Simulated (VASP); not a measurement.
# TeAs (Fm-3m) in VASP: further runs

TeAs is run at these levels: LDA, PBEsol, r2SCAN; tasks: single point.

Everything below comes from runs of VASP 6.6.1. Logs are shortened: lines on timing, memory, paths and dates and some standing lists are left out, and cuts for length are marked.

**1. The cell of the first run**

The structure is cubic, space group Fm-3m (No. 225). Conventional cell: a = 5.935 Å, b = 5.935 Å, c = 5.935 Å, α = 90.00°, β = 90.00°, γ = 90.00°. Within 3.9 Å of Te (site symmetry m-3m) lie 6 As at 2.97 Å. As (site symmetry m-3m) has 6 Te at 2.97 Å within 3.9 Å.

**2. Single point, LDA**

Input file INCAR:

```
SYSTEM = TeAs
ALGO = Normal
EDIFF = 1E-6
ENCUT = 500
GGA = CA
GGA_COMPAT = .FALSE.
ISIF = 2
ISMEAR = 1
LASPH = .TRUE.
LCHARG = .FALSE.
LREAL = .FALSE.
LWAVE = .FALSE.
NBANDS = 12
NELM = 120
PREC = Accurate
SIGMA = 0.05
```

Input file KPOINTS:

```
k-points
0
G
  8 8 8
  0 0 0
```

Input file POSCAR:

```
TeAs
1.0
    0.0000000000      2.9676670000      2.9676670000
    2.9676670000      0.0000000000      2.9676670000
    2.9676670000      2.9676670000      0.0000000000
Te As
1 1
Direct
    0.5000000000      0.5000000000      0.5000000000
    0.0000000000      0.0000000000      0.0000000000
```

Potentials or basis: VASP PAW LDA potentials, release 64 (Te, As).

Started as:

```bash
cat potpaw_LDA.64/Te/POTCAR potpaw_LDA.64/As/POTCAR > POTCAR
mpirun -np 1 vasp_std > vasp.out
```

OUTCAR:

```text
SYSTEM = TeAs
   EDIFF = 1E-6
   ENCUT = 500
   GGA = CA
   ISIF = 2
   ISMEAR = 1
   LASPH = .TRUE.
   LREAL = .FALSE.
   NELM = 120
   PREC = Accurate

 ion  position               nearest neighbor table
   1  0.500  0.500  0.500-   2 2.97   2 2.97   2 2.97   2 2.97   2 2.97   2 2.97
   2  0.000  0.000  0.000-   1 2.97   1 2.97   1 2.97   1 2.97   1 2.97   1 2.97

  LATTYP: Found a face centered cubic cell.
 ALAT       =     5.9353340000

  Lattice vectors:

 A1 = (   0.0000000000,   2.9676670000,   2.9676670000)
 A2 = (   2.9676670000,   0.0000000000,   2.9676670000)
 A3 = (   2.9676670000,   2.9676670000,   0.0000000000)

Analysis of symmetry for initial positions (statically):
=====================================================================
 Subroutine PRICEL returns:
 Original cell was already a primitive cell.

 Routine SETGRP: Setting up the symmetry group for a
 face centered cubic supercell.

 Subroutine GETGRP returns: Found 48 space group operations
 (whereof 48 operations were pure point group operations)
 out of a pool of 48 trial point group operations.

The static configuration has the point symmetry O_h .

Analysis of symmetry for dynamics (positions and initial velocities):
=====================================================================
 Subroutine PRICEL returns:
 Original cell was already a primitive cell.

 Routine SETGRP: Setting up the symmetry group for a
 face centered cubic supercell.

 Subroutine GETGRP returns: Found 48 space group operations
 (whereof 48 operations were pure point group operations)
 out of a pool of 48 trial point group operations.

The dynamic configuration has the point symmetry O_h .

 Subroutine INISYM returns: Found 48 space group operations
 (whereof 48 operations are pure point group operations),
 and found     1 'primitive' translations

----------------------------------------------------------------------------------------

                                     Primitive cell

  volume of cell :      52.2728

  direct lattice vectors                    reciprocal lattice vectors
     0.000000000  2.967667000  2.967667000    -0.168482515  0.168482515  0.168482515
     2.967667000  0.000000000  2.967667000     0.168482515 -0.168482515  0.168482515
     2.967667000  2.967667000  0.000000000     0.168482515  0.168482515 -0.168482515

  length of vectors
     4.196914920  4.196914920  4.196914920     0.291820276  0.291820276  0.291820276

  position of ions in fractional coordinates (direct lattice)
     0.500000000  0.500000000  0.500000000
     0.000000000  0.000000000  0.000000000

  ion indices of the primitive-cell ions
   primitive index   ion index
                 1           1
                 2           2

----------------------------------------------------------------------------------------

 KPOINTS: k-points

Automatic generation of k-mesh.
 Grid dimensions read from file:
 generate k-points for:    8    8    8

 Generating k-lattice:

  Cartesian coordinates                     Fractional coordinates (reciprocal lattice)
    -0.021060314  0.021060314  0.021060314     0.125000000  0.000000000  0.000000000
     0.021060314 -0.021060314  0.021060314     0.000000000  0.125000000  0.000000000
     0.021060314  0.021060314 -0.021060314     0.000000000  0.000000000  0.125000000

  Length of vectors
     0.036477535  0.036477535  0.036477535

  Shift w.r.t. Gamma in fractional coordinates (k-lattice)
     0.000000000  0.000000000  0.000000000

 Subroutine IBZKPT returns following result:
 ===========================================

 Found     29 irreducible k-points:

 Following reciprocal coordinates:
            Coordinates               Weight
  0.000000  0.000000  0.000000      1.000000
  0.125000  0.000000  0.000000      8.000000
  0.250000  0.000000  0.000000      8.000000
  0.375000  0.000000  0.000000      8.000000
  0.500000  0.000000  0.000000      4.000000
  0.125000  0.125000  0.000000      6.000000
[... 16 lines left out ...]
  0.500000  0.250000  0.125000     48.000000
 -0.375000  0.250000  0.125000     24.000000
 [... further k-points ...]
   k-points           NKPTS =     29   k-points in BZ     NKDIM =     29   number of bands    NBANDS=     12
   number of dos      NEDOS =    301   number of ions     NIONS =      2
   total plane-waves  NPLWV =  32768
   dimension x,y,z NGX =    32 NGY =   32 NGZ =   32
   dimension x,y,z NGXF=    64 NGYF=   64 NGZF=   64
   ions per type =               1   1
   NGX,Y,Z   is equivalent  to a cutoff of  12.68, 12.68, 12.68 a.u.
   NGXF,Y,Z  is equivalent  to a cutoff of  25.35, 25.35, 25.35 a.u.
 SYSTEM =  TeAs
   PREC   = accura    normal or accurate (medium, high low for compatibility)
   ISTART =      0    job   : 0-new  1-cont  2-samecut
   ICHARG =      2    charge: 1-file 2-atom 10-const
   ISPIN  =      1    spin polarized calculation?
   LNONCOLLINEAR =      F non collinear calculations
   LSORBIT =      F    spin-orbit coupling
   LASPH  =      T    aspherical Exc in radial PAW
   ENCUT  =  500.0 eV  36.75 Ry    6.06 a.u.   7.65  7.65  7.65*2*pi/ulx,y,z
   NELM   =    120;   NELMIN=  2; NELMDL= -5     # of ELM steps
   EDIFF  = 0.1E-05   stopping-criterion for ELM
   LREAL  =      F    real-space projection
   EDIFFG = 0.1E-04   stopping-criterion for IOM
   NSW    =      0    number of steps for IOM
   IBRION =     -1    ionic relax: 0-MD 1-quasi-New 2-CG
   NFREE  =      0    steps in history (QN), initial steepest desc. (CG)
   ISIF   =      2    stress and relaxation
   ISYM   =      2    0-nonsym 1-usesym 2-fastsym
   POTIM  = 0.5000    time-step for ionic-motion
   TEBEG  =    0.0;   TEEND  =   0.0 temperature during run
   PSTRESS=    0.0 pullay stress
   NELECT =      11.0000    total number of electrons
   NUPDOWN=      -1.0000    fix difference up-down
   EMIN   =  10.00;   EMAX   =-10.00  energy-range for DOS
   EFERMI =   0.00;   METHOD = LEGACY
   ISMEAR =     1;   SIGMA  =   0.05  broadening in eV -4-tet -1-fermi 0-gaus
   EFERMI_NEDOS =   21; number of points for ismear=-14 and -15
   IALGO  =     38    algorithm
   IMIX   =      4    mixing-type and parameters
     AMIX     =   0.40;   BMIX     =  1.00
     AMIX_MAG =   1.60;   BMIX_MAG =  1.00
  volume/ion in A,a.u.               =      26.14       176.38
  Fermi-wavevector in a.u.,A,eV,Ry     =   0.973749  1.840120 12.900881  0.948188
  Thomas-Fermi vector in A             =   2.104154
   LORBIT       =      0    0 simple, 1 ext, 2 COOP (PROOUT), +10 PAW based schemes
   GGA     = CA    functional components
   LHFCALC =     F    Hartree Fock is set to
   AEXX    =    0.0000 exact exchange contribution
   IVDW    =     0    specifies the selected vdW correction
   LEPSILON=     F    determine dielectric tensor
   LRPA    =     F    only Hartree local field effects (RPA)
 non-spin polarized calculation
 Methfessel and Paxton  Order N= 1 SIGMA  =   0.05
  energy-cutoff  :      500.00
  volume of cell :       52.27
 maximum number of plane-waves:      1363
   NGX = 15   NGY = 15   NGZ = 15

 number of electron      11.0000000 magnetization

 Free energy of the ion-electron system (eV)
  ---------------------------------------------------
  ext. energy  EPLUGINS =         0.00000000
  ---------------------------------------------------
  free energy    TOTEN  =        -9.03442676 eV

  energy without entropy =       -9.03343831  energy(sigma->0) =       -9.03409728

 E-fermi :   6.2032     XC(G=0):  -9.9677

 val. band max:        6.1882370247   @ k =   0.5000   0.2500   0.1250
 cond. band min:       6.4152205348   @ k =   0.5000   0.1250   0.0000
 fundamental gap:      0.2269835101
 Fermi energy:         6.2031907626

 k-point     1 :       0.0000    0.0000    0.0000
  band No.  band energies     occupation
      1      -7.8986      2.00000
      2      -0.7950      2.00000
      3       3.7570      2.00000
      4       3.7570      2.00000
      5       3.7570      2.00000
      6       8.6024      0.00000
      7       8.6024      0.00000
      8       8.6024      0.00000
      9      11.2852      0.00000
     10      11.2852      0.00000
     11      11.2852      0.00000
     12      13.3333      0.00000

 k-point     2 :       0.1250    0.0000    0.0000
  band No.  band energies     occupation
      1      -7.7289      2.00000
      2      -1.3262      2.00000
      3       3.7956      2.00000
      4       3.7956      2.00000
      5       3.9888      2.00000
      6       7.9720      0.00000
      7       7.9720      0.00000
      8       8.0755      0.00000
      9      11.2046      0.00000
     10      11.6260      0.00000
     11      11.6260      0.00000
     12      14.2696      0.00000

 k-point     3 :       0.2500    0.0000    0.0000
  band No.  band energies     occupation
      1      -7.2263      2.00000
      2      -2.5372      2.00000
      3       3.9430      2.00000
      4       3.9430      2.00000
      5       4.3907      2.00000
      6       6.8163     -0.00000
      7       6.8163     -0.00000
      8       7.0789     -0.00000
      9      11.6550      0.00000
     10      12.6102      0.00000
     11      12.6102      0.00000
     12      16.3267      0.00000
[... 286 lines left out ...]
 k-point    23 :       0.5000    0.2500    0.1250
  band No.  band energies     occupation
      1      -6.0636      2.00000
      2      -3.8942      2.00000
      3       1.8534      2.00000
      4       2.5802      2.00000
      5       4.4043      2.00000
      6       6.1882      1.48197
      7       7.9845      0.00000
      8       9.4619      0.00000
      9      11.1366      0.00000
     10      14.7667      0.00000
     11      14.8986      0.00000
     12      16.2602      0.00000

 k-point    24 :      -0.3750    0.2500    0.1250
  band No.  band energies     occupation
      1      -5.3241      2.00000
      2      -4.7364      2.00000
      3       1.9736      2.00000
      4       1.9796      2.00000
      5       4.9515      2.00000
      6       5.4913      2.00000
      7       8.7036      0.00000
      8       8.8951      0.00000
      9      12.7170      0.00000
     10      12.8191      0.00000
     11      16.3504      0.00000
     12      16.6266      0.00000

 [... further k-points ...]
[... 5 lines left out ...]
  --------------------------------------------------------------------------------------
  -------------------------------------------------------------------------------------
  Total       -1.2405873     -1.2405873     -1.2405873     -0.0000000     -0.0000000     -0.0000000
  in kB      -38.0244047    -38.0244047    -38.0244047     -0.0000000     -0.0000000     -0.0000000
  external PRESSURE =     -38.0244047 kB  Pullay stress =       0.0000000 kB

 VOLUME and BASIS-vectors are now :
 -----------------------------------------------------------------------------
  energy-cutoff  :      500.00
  volume of cell :       52.27
      direct lattice vectors                 reciprocal lattice vectors
     0.000000000  2.967667000  2.967667000    -0.168482515  0.168482515  0.168482515
     2.967667000  0.000000000  2.967667000     0.168482515 -0.168482515  0.168482515
     2.967667000  2.967667000  0.000000000     0.168482515  0.168482515 -0.168482515

 POSITION                                       TOTAL-FORCE (eV/Angst)
 -----------------------------------------------------------------------------------
      2.96767      2.96767      2.96767        -0.000000     -0.000000     -0.000000
      0.00000      0.00000      0.00000         0.000000      0.000000      0.000000
 -----------------------------------------------------------------------------------
    total drift:                                0.000000     -0.000000     -0.000000

  FREE ENERGIE OF THE ION-ELECTRON SYSTEM (eV)
  ---------------------------------------------------
  free  energy   TOTEN  =        -9.0344267636 eV

  energy  without entropy=       -9.0334383059  energy(sigma->0) =       -9.03409728
```

It took 7.1 s on 1 thread of AMD EPYC 9R45 (Zen 5), shared host; peak memory 0.13 GiB.

Results:

```yaml
Free_energy: -9.0344 eV
Pressure: -3.8 GPa
Band_gap_on_the_k_mesh: zero (an odd number of electrons rules out a gap without spin polarisation)
```

Caveat: the cell stands under tension; spin-orbit coupling is left out, which moves the levels of the heavy elements.

**3. Single point, PBEsol**

Input file INCAR:

```
SYSTEM = TeAs
ALGO = Normal
EDIFF = 1E-6
ENCUT = 500
GGA = PS
GGA_COMPAT = .False.
ISIF = 2
ISMEAR = 1
LASPH = .True.
LCHARG = .True.
LELF = .True.
LREAL = .False.
LVHAR = .True.
LWAVE = .False.
NBANDS = 12
NELM = 120
PREC = Accurate
SIGMA = 0.05
```

Input file KPOINTS:

```
k-points
0
Gamma
  8 8 8
  0 0 0
```

POSCAR is that of step 2.

Potentials or basis: VASP PAW PBE potentials, release 64 (Te, As).

Started as:

```bash
cat potpaw_PBE.64/Te/POTCAR potpaw_PBE.64/As/POTCAR > POTCAR
mpirun -np 1 vasp_std > vasp.out
```

Wall time 8.6 s (1 thread of AMD EPYC 9R45 (Zen 5), shared host); peak memory 0.15 GiB.

The run converged. Its results:

| Quantity | Value |
| --- | --- |
| Free energy | -8.4862 eV |
| Pressure | -2.7 GPa |
| Band gap on the k mesh | zero (an odd number of electrons rules out a gap without spin polarisation) |

Levels at points of the mesh, in eV from the Fermi level:
```csv
k point,band 3,band 4,band 5,band 6,band 7,band 8
"(0.00, 0.00, 0.00)",-2.46,-2.46,-2.46,2.43,2.43,2.43
"(0.50, 0.00, 0.00)",-1.58,-1.58,-1.20,-1.11,-1.11,-0.46
"(0.50, 0.50, 0.00)",-6.35,-4.31,-4.31,2.21,4.16,4.16
```

Caveat: the PAW data sets were made with another functional, which shifts forces and pressure a little; spin-orbit coupling is left out, which moves the levels of the heavy elements.

**4. Single point, r2SCAN**

POSCAR is that of step 3.

Input file INCAR.step1:

```
SYSTEM = TeAs
ALGO = Normal ; EDIFF = 1E-5
ENCUT = 550 ; GGA = PE
GGA_COMPAT = .False. ; ISMEAR = 1
LASPH = .True. ; LCHARG = .False.
LREAL = .False. ; LWAVE = .True.
NBANDS = 12 ; NELM = 120
PREC = Accurate ; SIGMA = 0.05
```

Input file INCAR.step2:

```
SYSTEM = TeAs
ALGO = Normal ; EDIFF = 1E-6
ENCUT = 550 ; GGA_COMPAT = .False.
ISIF = 2 ; ISMEAR = 1
ISTART = 1 ; LASPH = .True.
LCHARG = .False. ; LMIXTAU = .True.
LREAL = .False. ; LWAVE = .False.
METAGGA = R2SCAN ; NBANDS = 12
NELM = 120 ; PREC = Accurate
SIGMA = 0.05
```

KPOINTS is that of step 3.

Potentials or basis: VASP PAW PBE potentials, release 64 (Te, As).

Started as:

```bash
cat potpaw_PBE.64/Te/POTCAR potpaw_PBE.64/As/POTCAR > POTCAR
cp INCAR.step1 INCAR
mpirun -np 1 vasp_std > vasp.out
cp INCAR.step2 INCAR
mpirun -np 1 vasp_std > vasp.out
```

OUTCAR:

```text
SYSTEM = TeAs
   EDIFF = 1E-6
   ENCUT = 550
   ISIF = 2
   ISMEAR = 1
   ISTART = 1
   LASPH = .True.
   LREAL = .False.
   METAGGA = R2SCAN
   NELM = 120
   PREC = Accurate

 ion  position               nearest neighbor table
   1  0.500  0.500  0.500-   2 2.97   2 2.97   2 2.97   2 2.97   2 2.97   2 2.97
   2  0.000  0.000  0.000-   1 2.97   1 2.97   1 2.97   1 2.97   1 2.97   1 2.97

  LATTYP: Found a face centered cubic cell.
 ALAT       =     5.9353340000

  Lattice vectors:

 A1 = (   0.0000000000,   2.9676670000,   2.9676670000)
 A2 = (   2.9676670000,   0.0000000000,   2.9676670000)
 A3 = (   2.9676670000,   2.9676670000,   0.0000000000)

Analysis of symmetry for initial positions (statically):
=====================================================================
 Subroutine PRICEL returns:
 Original cell was already a primitive cell.

 Routine SETGRP: Setting up the symmetry group for a
 face centered cubic supercell.

 Subroutine GETGRP returns: Found 48 space group operations
 (whereof 48 operations were pure point group operations)
 out of a pool of 48 trial point group operations.

The static configuration has the point symmetry O_h .

Analysis of symmetry for dynamics (positions and initial velocities):
=====================================================================
[... 168 lines left out ...]
      2      -0.8492      2.00000
      3       3.4851      2.00000
      4       3.4851      2.00000
      5       3.4851      2.00000
      6       8.7224      0.00000
      7       8.7224      0.00000
      8       8.7224      0.00000
      9      11.6544      0.00000
     10      11.6544      0.00000
     11      11.6544      0.00000
     12      13.6330      0.00000
[... 331 lines left out ...]
 k-point    24 :      -0.3750    0.2500    0.1250
  band No.  band energies     occupation
      1      -5.7856      2.00000
      2      -5.2584      2.00000
      3       1.7231      2.00000
      4       1.7318      2.00000
      5       4.8736      2.00000
      6       5.4287      2.00000
      7       8.8481      0.00000
      8       9.0742      0.00000
      9      13.1991      0.00000
     10      13.3147      0.00000
     11      17.0106      0.00000
     12      17.2969      0.00000

 [... further k-points ...]
[... 5 lines left out ...]
  --------------------------------------------------------------------------------------
  -------------------------------------------------------------------------------------
  Total       -0.3383047     -0.3383047     -0.3383047     -0.0000000     -0.0000000      0.0000000
  in kB      -10.3691488    -10.3691488    -10.3691488     -0.0000000     -0.0000000      0.0000000
  external PRESSURE =     -10.3691488 kB  Pullay stress =       0.0000000 kB

 VOLUME and BASIS-vectors are now :
 -----------------------------------------------------------------------------
  energy-cutoff  :      550.00
  volume of cell :       52.27
      direct lattice vectors                 reciprocal lattice vectors
     0.000000000  2.967667000  2.967667000    -0.168482515  0.168482515  0.168482515
     2.967667000  0.000000000  2.967667000     0.168482515 -0.168482515  0.168482515
     2.967667000  2.967667000  0.000000000     0.168482515  0.168482515 -0.168482515

 POSITION                                       TOTAL-FORCE (eV/Angst)
 -----------------------------------------------------------------------------------
      2.96767      2.96767      2.96767         0.000000      0.000000      0.000000
      0.00000      0.00000      0.00000         0.000000      0.000000     -0.000000
 -----------------------------------------------------------------------------------
    total drift:                                0.000000     -0.000000     -0.000000

  FREE ENERGIE OF THE ION-ELECTRON SYSTEM (eV)
  ---------------------------------------------------
  free  energy   TOTEN  =       -39.8303697215 eV

  energy  without entropy=      -39.8300439034  energy(sigma->0) =      -39.83026112
```

Wall time 45 s (1 thread of AMD EPYC 9R45 (Zen 5), shared host); peak memory 0.16 GiB.

Results:

| Item | Value |
| --- | --- |
| Free energy | -39.8304 eV |
| Pressure | -1.0 GPa |
| Band gap on the k mesh | zero (an odd number of electrons rules out a gap without spin polarisation) |

Caveat: the PAW data sets were made with another functional, which shifts forces and pressure a little; spin-orbit coupling is left out, which moves the levels of the heavy elements.

**5. The runs side by side**

```tsv
level	potentials or basis	cutoff (eV)	gap on the mesh (eV)	pressure (GPa)
LDA	VASP PAW LDA potentials, release 64 (Te, As)	500	none	-3.8
PBEsol	VASP PAW PBE potentials, release 64 (Te, As)	500	none	-2.7
r2SCAN	VASP PAW PBE potentials, release 64 (Te, As)	550	none	-1.0
```

Alike in all rows: task single point; no spin polarisation; cell as given; k mesh 8 × 8 × 8; smearing methfessel-paxton 0.05 eV.

Caveats: spin-orbit coupling is left out, which moves the levels of the heavy elements; the PAW data sets were made with another functional, which shifts forces and pressure a little (at least some runs); the cell stands under tension (at least some runs).

Absolute energies hang on the potentials; compare differences alone.

The gap in the log of VASP goes by the Fermi energy; the results here count the filled bands.